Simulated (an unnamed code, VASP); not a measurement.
## Cross-check of CdTe between VASP and the unnamed code

One calculation is typed for both programs; each brings its own data sets. How far apart do they land? The cell is taken from a series of runs on this material, whose earlier steps may have relaxed, scaled, displaced or heated it; both programs get it as it stands.

Method: plane waves, with VASP 6.6.1 beside it; PBE, in the unnamed code.

## (1) The starting structure

The structure is cubic, space group F-43m (No. 216). Conventional cell: a = 6.279 Å, b = 6.279 Å, c = 6.279 Å, α = 90.00°, β = 90.00°, γ = 90.00°. Nearest to Te lie 4 Cd at 2.72 Å. Cd has 4 Te at 2.72 Å nearest. Farther neighbours and most contacts between anions are not listed.

Structure file:

```
Te Cd
1.0
     0.00000    3.13957    3.13957
     3.13957    0.00000    3.13957
     3.13957    3.13957    0.00000
Te Cd
1 1
Direct
  0.75000 0.75000 0.75000
  0.00000 0.00000 0.00000
```

## (2) VASP: single point, PBE, pair 1

A single point takes one fixed geometry, so differences don't come from the geometry; what else differs is listed under the comparison.

Lines of VASP's logs that name or quote its potential files are left out.

The input, INCAR:

```
SYSTEM = CdTe
PREC = Accurate
ENCUT = 400
EDIFF = 1E-06
NELM = 120
ISMEAR = 0
SIGMA = 0.01
LREAL = .FALSE.
ALGO = Normal
GGA = PE
NBANDS = 15
LORBIT = 11
LWAVE = .FALSE.
LCHARG = .FALSE.
ISIF = 2
LASPH = .TRUE.
GGA_COMPAT = .FALSE.
EFERMI = MIDGAP
KPAR = 2
```

The input, POSCAR:

```
CdTe
1.0
    0.0000000000      3.1395734784      3.1395734784
    3.1395734784      0.0000000000      3.1395734784
    3.1395734784      3.1395734784      0.0000000000
Te Cd
1 1
Direct
    0.7500000000      0.7500000000      0.7500000000
    0.0000000000      0.0000000000      0.0000000000
```

The input, KPOINTS:

```
Automatic mesh
0
Gamma
7 7 7
0 0 0
```

The projector-augmented-wave data sets are Te and Cd (PBE family, release 64).

Launch:

```
mpirun -np 2 vasp_std
```

Numbers of over 12 decimals in the logs are rounded to 6 here.

Output:

```text
[banner, memory and clock lines left out]
running    2 mpi-ranks, on    1 nodes
 distrk:  each k-point on    1 cores,    2 groups
 distr:  one band on    1 cores,    1 groups

 POSCAR found type information on POSCAR TeCd
 POSCAR found :  2 types and       2 ions
 LDA part: xc-table for (Slater+PW92), standard interpolation
 POSCAR, INCAR and KPOINTS ok, starting setup
 FFT: planning ... GRIDC
 FFT: planning ... GRID_SOFT
 FFT: planning ... GRID
 WAVECAR not read
 entering main loop
       N       E                     dE             d eps       ncg     rms          rms(c)
DAV:   1     0.894329875003E+02    0.89433E+02   -0.72605E+03   600   0.847E+02
DAV:   2    -0.185236583569E+01   -0.91285E+02   -0.87192E+02   747   0.234E+02
DAV:   3    -0.477144383846E+01   -0.29191E+01   -0.29154E+01   712   0.443E+01
DAV:   4    -0.479884609640E+01   -0.27402E-01   -0.27401E-01   906   0.364E+00
DAV:   5    -0.479890292323E+01   -0.56827E-04   -0.56827E-04   719   0.151E-01    0.693E+00
DAV:   6    -0.458540221425E+01    0.21350E+00   -0.38580E-01   698   0.844E+00    0.545E+00
DAV:   7    -0.456815836699E+01    0.17244E-01   -0.12701E-01   635   0.249E+00    0.189E+00
DAV:   8    -0.456872601661E+01   -0.56765E-03   -0.12998E-02   663   0.143E+00    0.563E-01
DAV:   9    -0.456898420101E+01   -0.25818E-03   -0.96713E-04   719   0.357E-01    0.153E-01
DAV:  10    -0.456904827399E+01   -0.64073E-04   -0.12276E-04   692   0.103E-01    0.578E-02
DAV:  11    -0.456908052861E+01   -0.32255E-04   -0.57574E-05   642   0.613E-02    0.244E-02
DAV:  12    -0.456907979033E+01    0.73828E-06   -0.31336E-06   740   0.201E-02
   1 F= -.45690798E+01 E0= -.45690798E+01  d E =0.000000E+00
```

From OUTCAR (step 2):

```text
ion  position               nearest neighbor table
   1  0.750  0.750  0.750-   2 2.72   2 2.72   2 2.72   2 2.72
   2  0.000  0.000  0.000-   1 2.72   1 2.72   1 2.72   1 2.72

  LATTYP: Found a face centered cubic cell.
 ALAT       =     6.2791469568

 Subroutine GETGRP returns: Found 24 space group operations
 (whereof 24 operations were pure point group operations)

The static configuration has the point symmetry T_d .

 Found     20 irreducible k-points:

   k-points           NKPTS =     20   k-points in BZ     NKDIM =     20   number of bands    NBANDS=     15

   dimension x,y,z NGX =    30 NGY =   30 NGZ =   30
   dimension x,y,z NGXF=    60 NGYF=   60 NGZF=   60

   ENCUT  =  400.0 eV  29.40 Ry    5.42 a.u.   7.24  7.24  7.24*2*pi/ulx,y,z

   NELECT =      18.0000    total number of electrons

 k-points in reciprocal lattice and weights: Automatic mesh
   0.00000000  0.00000000  0.00000000       0.003
   0.14285714  0.00000000  0.00000000       0.023
   0.28571429  0.00000000  0.00000000       0.023
   0.42857143  0.00000000  0.00000000       0.023
   0.14285714  0.14285714  0.00000000       0.017
   0.28571429  0.14285714  0.00000000       0.070
   0.42857143  0.14285714  0.00000000       0.070
  -0.42857143  0.14285714  0.00000000       0.070
  -0.28571429  0.14285714  0.00000000       0.070
[...]
-0.42857143  0.42857143  0.14285714       0.070
  -0.28571429  0.42857143  0.14285714       0.070

 average (electrostatic) potential at core
       1 -90.6468       2 -38.4141

 E-fermi :   3.8019

 k-point     1 :       0.0000    0.0000    0.0000
  band No.  band energies     occupation
    ...
      5      -5.0585      2.00000
      6      -5.0585      2.00000
      7       3.2692      2.00000
      8       3.2692      2.00000
      9       3.2692      2.00000
     10       4.3346      0.00000
     11       7.7856      0.00000
     12       7.7856      0.00000
     13       7.7856      0.00000
     14      10.8425      0.00000
    ...

 k-point     2 :       0.1429    0.0000    0.0000
  band No.  band energies     occupation
    ...
      5      -5.0600      2.00000
      6      -5.0600      2.00000
      7       1.7261      2.00000
      8       3.0555      2.00000
      9       3.0555      2.00000
     10       5.2678      0.00000
     11       7.9095      0.00000
     12       8.0886      0.00000
     13       8.0886      0.00000
     14      11.7262      0.00000
    ...

 k-point     3 :       0.2857    0.0000    0.0000
  band No.  band energies     occupation
    ...
      5      -5.0581      2.00000
      6      -5.0581      2.00000
      7      -0.1730      2.00000
      8       2.6523      2.00000
      9       2.6523      2.00000
     10       5.3698      0.00000
     11       8.4426      0.00000
     12       8.4426      0.00000
     13       9.2455      0.00000
     14      11.4290      0.00000
    ...

  Total        3.0701105      3.0701105      3.0701105      0.0000000      0.0000000      0.0000000
  in kB       79.4735545     79.4735545     79.4735545      0.0000000      0.0000000      0.0000000
  external PRESSURE =      79.4735545 kB  Pullay stress =       0.0000000 kB

  energy-cutoff  :      400.00
  volume of cell :       61.89
      direct lattice vectors                 reciprocal lattice vectors
     0.000000000  3.139573478  3.139573478    -0.159257301  0.159257301  0.159257301
     3.139573478  0.000000000  3.139573478     0.159257301 -0.159257301  0.159257301
     3.139573478  3.139573478  0.000000000     0.159257301  0.159257301 -0.159257301

 POSITION                                       TOTAL-FORCE (eV/Angst)
 -----------------------------------------------------------------------------------
      4.70936      4.70936      4.70936         0.000000      0.000000      0.000000
      0.00000      0.00000      0.00000        -0.000000     -0.000000     -0.000000
 -----------------------------------------------------------------------------------
    total drift:                               -0.000000     -0.000000     -0.000000

  FREE ENERGIE OF THE ION-ELECTRON SYSTEM (eV)
  ---------------------------------------------------
  free  energy   TOTEN  =        -4.5690797903 eV

  energy  without entropy=       -4.5690797903  energy(sigma->0) =       -4.56907979

 total charge
# of ion       s       p       d       tot
------------------------------------------
    1        1.347   2.112   0.029   3.488
    2        0.488   0.378   9.526  10.392
--------------------------------------------------
tot          1.835   2.490   9.554  13.880

[... 3 further parts left out ...]
```

The run ends at a pressure of 7.95 GPa.

## (3) the unnamed code: single point, PBE, pair 1

The unnamed code runs on its default PAW (the set named soft_2) files.

The same cell, functional and mesh now go to the unnamed code, which takes its cutoff from its data sets.

The input, input.yaml:

```yaml
crystal:
  lattice:
    - [0.0, 3.1395734784, 3.1395734784]
    - [3.1395734784, 0.0, 3.1395734784]
    - [3.1395734784, 3.1395734784, 0.0]
  atoms:
    - { symbol: Te, position: [0.75, 0.75, 0.75] }
    - { symbol: Cd, position: [0.0, 0.0, 0.0] }
kpoints:
  mp_grid: { grid: [7, 7, 7] }
scf:
  occupations: { method: fixed }
hamiltonian:
  xc: pbe
  pseudopotentials: { kind: paw }
output:
  optics:
    e_range: [0, 14]
    de: 0.05
    sigma: 0.1
    nscf_kmesh: { grid: [6, 6, 6] }
    bands: { spectra_wanted_up_to: 14 }
```

Launch:

```
dft run input.yaml --threads 4 --pin off --max-ram 8192MiB --backend cpu --events-out ev --progress --plain --runs-dir out
```

Output:

```text
Engine: dft, aarch64-unknown-linux-gnu
Pseudopotentials: kind: paw
Pseudopotential: Te, paw, valence charge 16, recommended cutoff 420 eV (normal), Te.paw
Pseudopotential: Cd, paw, valence charge 20, recommended cutoff 420 eV (normal), Cd.paw
Functional definition: PBE
  parameter kappa = 0.804
  parameter beta = 0.066725
  exchange = pbe_x(kappa = kappa, mu = beta*pi^2/3)
  correlation = pbe_c(beta = beta)
Crystal: 2 atoms, lattice volume = 61.893 Å³
Basis set: ecut = 420 eV, 1243 PW (Γ)
Bands: 22, of which v1, the nominal top of the filled ones, is band 18 counted from 1 (17 counted from 0)
Symmetry: 24 space group operations
Space group: F-43m (ITA 216), of the structure as read, at distance tolerance 4.0e-5 Å
k-points: 20 of 343 (time reversal used)
Non-local potential: Te, projectors of the file, l = 0: 2, l = 1: 2, l = 2: 2, l = 3: 2
Non-local potential: Cd, projectors of the file, l = 0: 3, l = 1: 2, l = 2: 2, l = 3: 1
PAW form: soft (Blöchl's): semilocal exchange-correlation on the pseudo side does not see the compensation charge
PAW one-centre angular grid: Te, 590 points (default); XC on 64 Gauss nodes
PAW one-centre angular grid: Cd, 590 points (default); XC on 64 Gauss nodes
Initial density: superposition of atomic densities (neutral atoms: chi_scale 0, normalization atom), corrected by the library's trained network
Initial wavefunctions: pseudopotential atomic-orbital guess
Functional: x = pbe(κ = 0.804, μ = 0.219515), c = pbe(β = 0.066725)
SCF iter   1: F=—  HF=-15235.108157 eV  |F-HF|=—  |Δ(HF+E_count)|=         —  Δρ=1.27e-3  dr2=2.16e-3  ethr=1.77e-3  ⟨swp⟩=4.9  Hψ=1713  notcnv=0  defer=36
preconditioner: auto → none  [insulator: Δε(μ)=1.051 eV  Ē_g=11.830 eV  n_scr=14 (ndim 8)  ℏωp=20.0 eV  f_vac=0.160  ε∞_Penn≈3.9]
SCF iter   2: F=—  HF=-15235.107702 eV  |F-HF|=—  |Δ(HF+E_count)|=   4.55e-4  Δρ=5.20e-4  dr2=1.67e-4  ethr=6.00e-6  ⟨swp⟩=3.0  Hψ=886  notcnv=0  defer=36
SCF iter   3: F=—  HF=-15235.107729 eV  |F-HF|=—  |Δ(HF+E_count)|=   2.68e-5  Δρ=1.92e-4  dr2=2.29e-5  ethr=4.64e-7  ⟨swp⟩=2.3  Hψ=824  notcnv=0  defer=36
SCF iter   4: F=—  HF=-15235.107749 eV  |F-HF|=—  |Δ(HF+E_count)|=   1.96e-5  Δρ=6.37e-5  dr2=2.14e-6  ethr=6.36e-8  ⟨swp⟩=2.0  Hψ=615  notcnv=0  defer=28
SCF iter   5: F=—  HF=-15235.107748 eV  |F-HF|=—  |Δ(HF+E_count)|=   4.01e-7  Δρ=1.32e-5  dr2=7.23e-8  ethr=5.94e-9  ⟨swp⟩=2.0  Hψ=620  notcnv=0  defer=9
SCF iter   6: F=—  HF=-15235.107748 eV  |F-HF|=—  |Δ(HF+E_count)|=   2.80e-7  Δρ=1.69e-6  dr2=9.91e-10  ethr=2.01e-10  ⟨swp⟩=2.0  Hψ=620  notcnv=0  defer=13
SCF iter   7: F=—  HF=-15235.107748 eV  |F-HF|=—  |Δ(HF+E_count)|=   1.86e-9  Δρ=6.60e-7  dr2=1.51e-10  ethr=2.75e-12  ⟨swp⟩=2.1  Hψ=802  notcnv=0  defer=13
SCF iter   8: F=-15235.107748 eV  HF=-15235.107748 eV  |F-HF|=3.64e-12  |Δ(HF+E_count)|=  6.55e-11  Δρ=1.69e-7  dr2=9.32e-12  ethr=1.00e-12  ⟨swp⟩=4.9  Hψ=2090  notcnv=0
SCF 1 converged in 8 iterations: F = -15235.107748 eV  dr2 = 9.32e-12
  greatest PAW one-centre occupation: 1.000 electrons in one spin orbital (limit 2), on the Cd atom at site 1 (counted from 0), in its partial waves of l = 0
NSCF: frozen V_eff on 16 k-points
NSCF: frozen V_eff on 1 k-points
[...]
output.optics: what the bands over the 38 summed would add to eps1, eps2 and the energy-loss function is held between a lower and an upper bound (8 Lanczos steps). eps1, eps2 and their loss function (loss_summed_bands) are given on every row as the summed bands alone make them. Along an axis, on a row where the two bounds hold the loss function to about 1 % of the greater of itself and 0.5 % of |1/eps|, its cell (loss_completed) is given, with the completed eps1 and eps2 that it is formed of (a cell that is left empty reads nan in the table and null in the record). The two bounds hold it so along every axis on all 281 rows up to 14.000 eV. [rest of the remark cut]
SCF converged after 8 iterations
Free energy (F): -15235.107748 eV
Harris-Foulkes:  -15235.107748 eV  (|F-HF|=3.64e-12)
Internal energy: -15235.107748 eV  (E = F + TS)
E sigma→0 (E₀):  -15235.107748 eV
Fermi energy:    8.886484 eV
--- Per-component energies (eV) ---
  E_band       = -749.071727
  E_kinetic    = 687.941490
  E_local      = -5209.556841  (includes V_loc(G=0)·N_el)
  E_nonlocal   = -276.834900
  E_hartree    = 2648.441258
  E_xc         = -302.398659
  E_vxc        = -327.667777  (∫ρ·V_xc dr)
  E_paw        = -8745.540505  (= ΣΔE_a)
  E_vpaw       = -919.835876  (= ΣTr[D̂ρ^β])
  E_aug_tail   = -0.000156  (compensation charges beyond the density's cutoff)
  E_ewald      = -4037.159435
  E_smearing   = -0.000000  (= −TS)
  E_closure    = 0.000000  (closes the sum)
  Σ components = -15235.107748   (vs F -15235.107748, Δ=0.00e0)
--- Band table (eV; the first three rows and the last of 20) ---
  k-point 0: bands = [... 14 lower, 0.5705, 8.8865, 8.8865, 8.8865, 9.9504, 13.4262, 13.4262, 13.4262]
  k-point 1: bands = [... 14 lower, 0.5688, 7.3495, 8.6738, 8.6738, 10.8834, 13.5346, 13.7287, 13.7287]
  k-point 2: bands = [... 14 lower, 0.5707, 5.4544, 8.2718, 8.2718, 10.9925, 14.0849, 14.0849, 14.8488]
  k-point 19: bands = [... 14 lower, 1.2629, 4.2367, 5.9308, 6.7266, 12.6394, 13.8433, 14.9215, 15.6578]
```

Elapsed: 6.1 s, on 4 threads of Arm Neoverse V2, shared host; peak memory 0.62 GiB.

## (4) Side by side

Known differences besides the potentials themselves: fixed occupations in the unnamed code, narrow Gaussian smearing in VASP; the data sets hold 36 valence electrons in the unnamed code (on its default PAW (the set named soft_2) files) and 18 in VASP; the cutoff is 420 eV in the unnamed code and 400 eV in VASP. Total energies have different zeros and are not compared.

Compared:

```csv
quantity,unnamed code,VASP,difference
gap on the k mesh (eV),1.064,1.065,-0.001
```

A gap on the mesh is an upper bound, since the band edges may lie between its points.

## (5) VASP: single point, PBE, pair 2

A single point takes one fixed geometry, so differences don't come from the geometry; what else differs is listed under the comparison. The cell compared in this pair holds 63.21 Å³, against 61.89 Å³ for the pair before.

INCAR is that of step 2.

The input, POSCAR:

```
CdTe
1.0
    0.0000000000      3.1616838793      3.1616838793
    3.1616838793      0.0000000000      3.1616838793
    3.1616838793      3.1616838793      0.0000000000
Te Cd
1 1
Direct
    0.7500000000      0.7500000000      0.7500000000
    0.0000000000      0.0000000000      0.0000000000
```

KPOINTS is that of step 2.

Launch:

```
mpirun -np 2 vasp_std
```

Output:

```text
[... set-up lines as in an earlier step ...]
 entering main loop
       N       E                     dE             d eps       ncg     rms          rms(c)
DAV:   1     0.877207069142E+02    0.87721E+02   -0.74832E+03   632   0.854E+02
DAV:   2    -0.198988683097E+01   -0.89711E+02   -0.85969E+02   740   0.230E+02
DAV:   3    -0.483402680590E+01   -0.28441E+01   -0.28412E+01   719   0.438E+01
DAV:   4    -0.486020864406E+01   -0.26182E-01   -0.26181E-01   914   0.362E+00
[...]
DAV:  11    -0.463114399916E+01   -0.34390E-04   -0.62214E-05   642   0.610E-02    0.277E-02
DAV:  12    -0.463114299283E+01    0.10063E-05   -0.30700E-06   698   0.190E-02    0.144E-02
DAV:  13    -0.463114355476E+01   -0.56193E-06   -0.55169E-06   628   0.141E-02
   1 F= -.46311436E+01 E0= -.46311436E+01  d E =0.000000E+00
```

OUTCAR, selected parts (step 5):

```text
  Total        2.5678699      2.5678699      2.5678699     -0.0000000      0.0000000      0.0000000
  in kB       65.0876021     65.0876021     65.0876021     -0.0000000      0.0000000      0.0000000
  external PRESSURE =      65.0876021 kB  Pullay stress =       0.0000000 kB

 POSITION                                       TOTAL-FORCE (eV/Angst)
 -----------------------------------------------------------------------------------
      4.74253      4.74253      4.74253        -0.000000     -0.000000     -0.000000
      0.00000      0.00000      0.00000         0.000000      0.000000      0.000000
 -----------------------------------------------------------------------------------
    total drift:                               -0.000000     -0.000000     -0.000000

  FREE ENERGIE OF THE ION-ELECTRON SYSTEM (eV)
  ---------------------------------------------------
  free  energy   TOTEN  =        -4.6311435548 eV

  energy  without entropy=       -4.6311435548  energy(sigma->0) =       -4.63114355

[... 1 part as in an earlier step ...]

[... 2 further parts left out ...]
[key lines of the parts left out:]
E-fermi :   3.5552
```

The run ends at a pressure of 6.51 GPa.

## (6) the unnamed code: single point, PBE, pair 2

The same cell, functional and mesh now go to the unnamed code, which takes its cutoff from its data sets.

The cell is taken from a series of runs on this material, whose earlier steps may have relaxed, scaled, displaced or heated it; both programs get it as it stands.

input.yaml, the sections that differ from step 3:

```yaml
crystal:
  lattice:
    - [0.0, 3.1616838793, 3.1616838793]
    - [3.1616838793, 0.0, 3.1616838793]
    - [3.1616838793, 3.1616838793, 0.0]
  atoms:
    - { symbol: Te, position: [0.75, 0.75, 0.75] }
    - { symbol: Cd, position: [0.0, 0.0, 0.0] }
# kpoints, scf, hamiltonian, output: as in step 3
```

Launch:

```
dft run input.yaml --threads 4 --pin off --max-ram 8192MiB --backend cpu --events-out ev --progress --plain --runs-dir out
```

Output:

```text
[...]
Crystal: 2 atoms, lattice volume = 63.210 Å³
Basis set: ecut = 420 eV, 1243 PW (Γ)
Bands: 22, of which v1, the nominal top of the filled ones, is band 18 counted from 1 (17 counted from 0)
Symmetry: 24 space group operations
[...]
k-points: 20 of 343 (time reversal used)
[...]
Fermi energy:    8.556332 eV
[...]
--- Band table (eV; the first three rows and the last of 20) ---
  k-point 0: bands = [... 14 lower, 0.3148, 8.5563, 8.5563, 8.5563, 9.5550, 13.1167, 13.1167, 13.1167]
  k-point 1: bands = [... 14 lower, 0.3133, 7.0426, 8.3529, 8.3529, 10.4999, 13.2034, 13.4105, 13.4105]
  k-point 2: bands = [... 14 lower, 0.3152, 5.1994, 7.9665, 7.9665, 10.6362, 13.7619, 13.7619, 14.4701]
  k-point 19: bands = [... 14 lower, 0.9731, 4.0189, 5.7061, 6.4778, 12.3037, 13.4781, 14.5674, 15.3231]
[key lines of the parts left out:]
SCF converged after 9 iterations
Free energy (F): -15235.168288 eV
```

Run time: 6.2 s. Hardware: 4 threads of Arm Neoverse V2, shared host; peak memory 0.61 GiB.

(Part 1 of 2 ends here.)

[Lines on the potential files, build, host, timing and source positions are cut from VASP's logs without a mark.]

[Logs are printed without paths, hosts, clocks, repeated set-up lines and the standing remarks that a program may print on its own settings, such as how far it seeks lower states.]

[Hosts, paths, dates, database ids (printed as entryN), source tags and the programs' standing remarks are cut or masked in the printed files.]

[VASP runs that did not converge can be left out without a line of their own.]
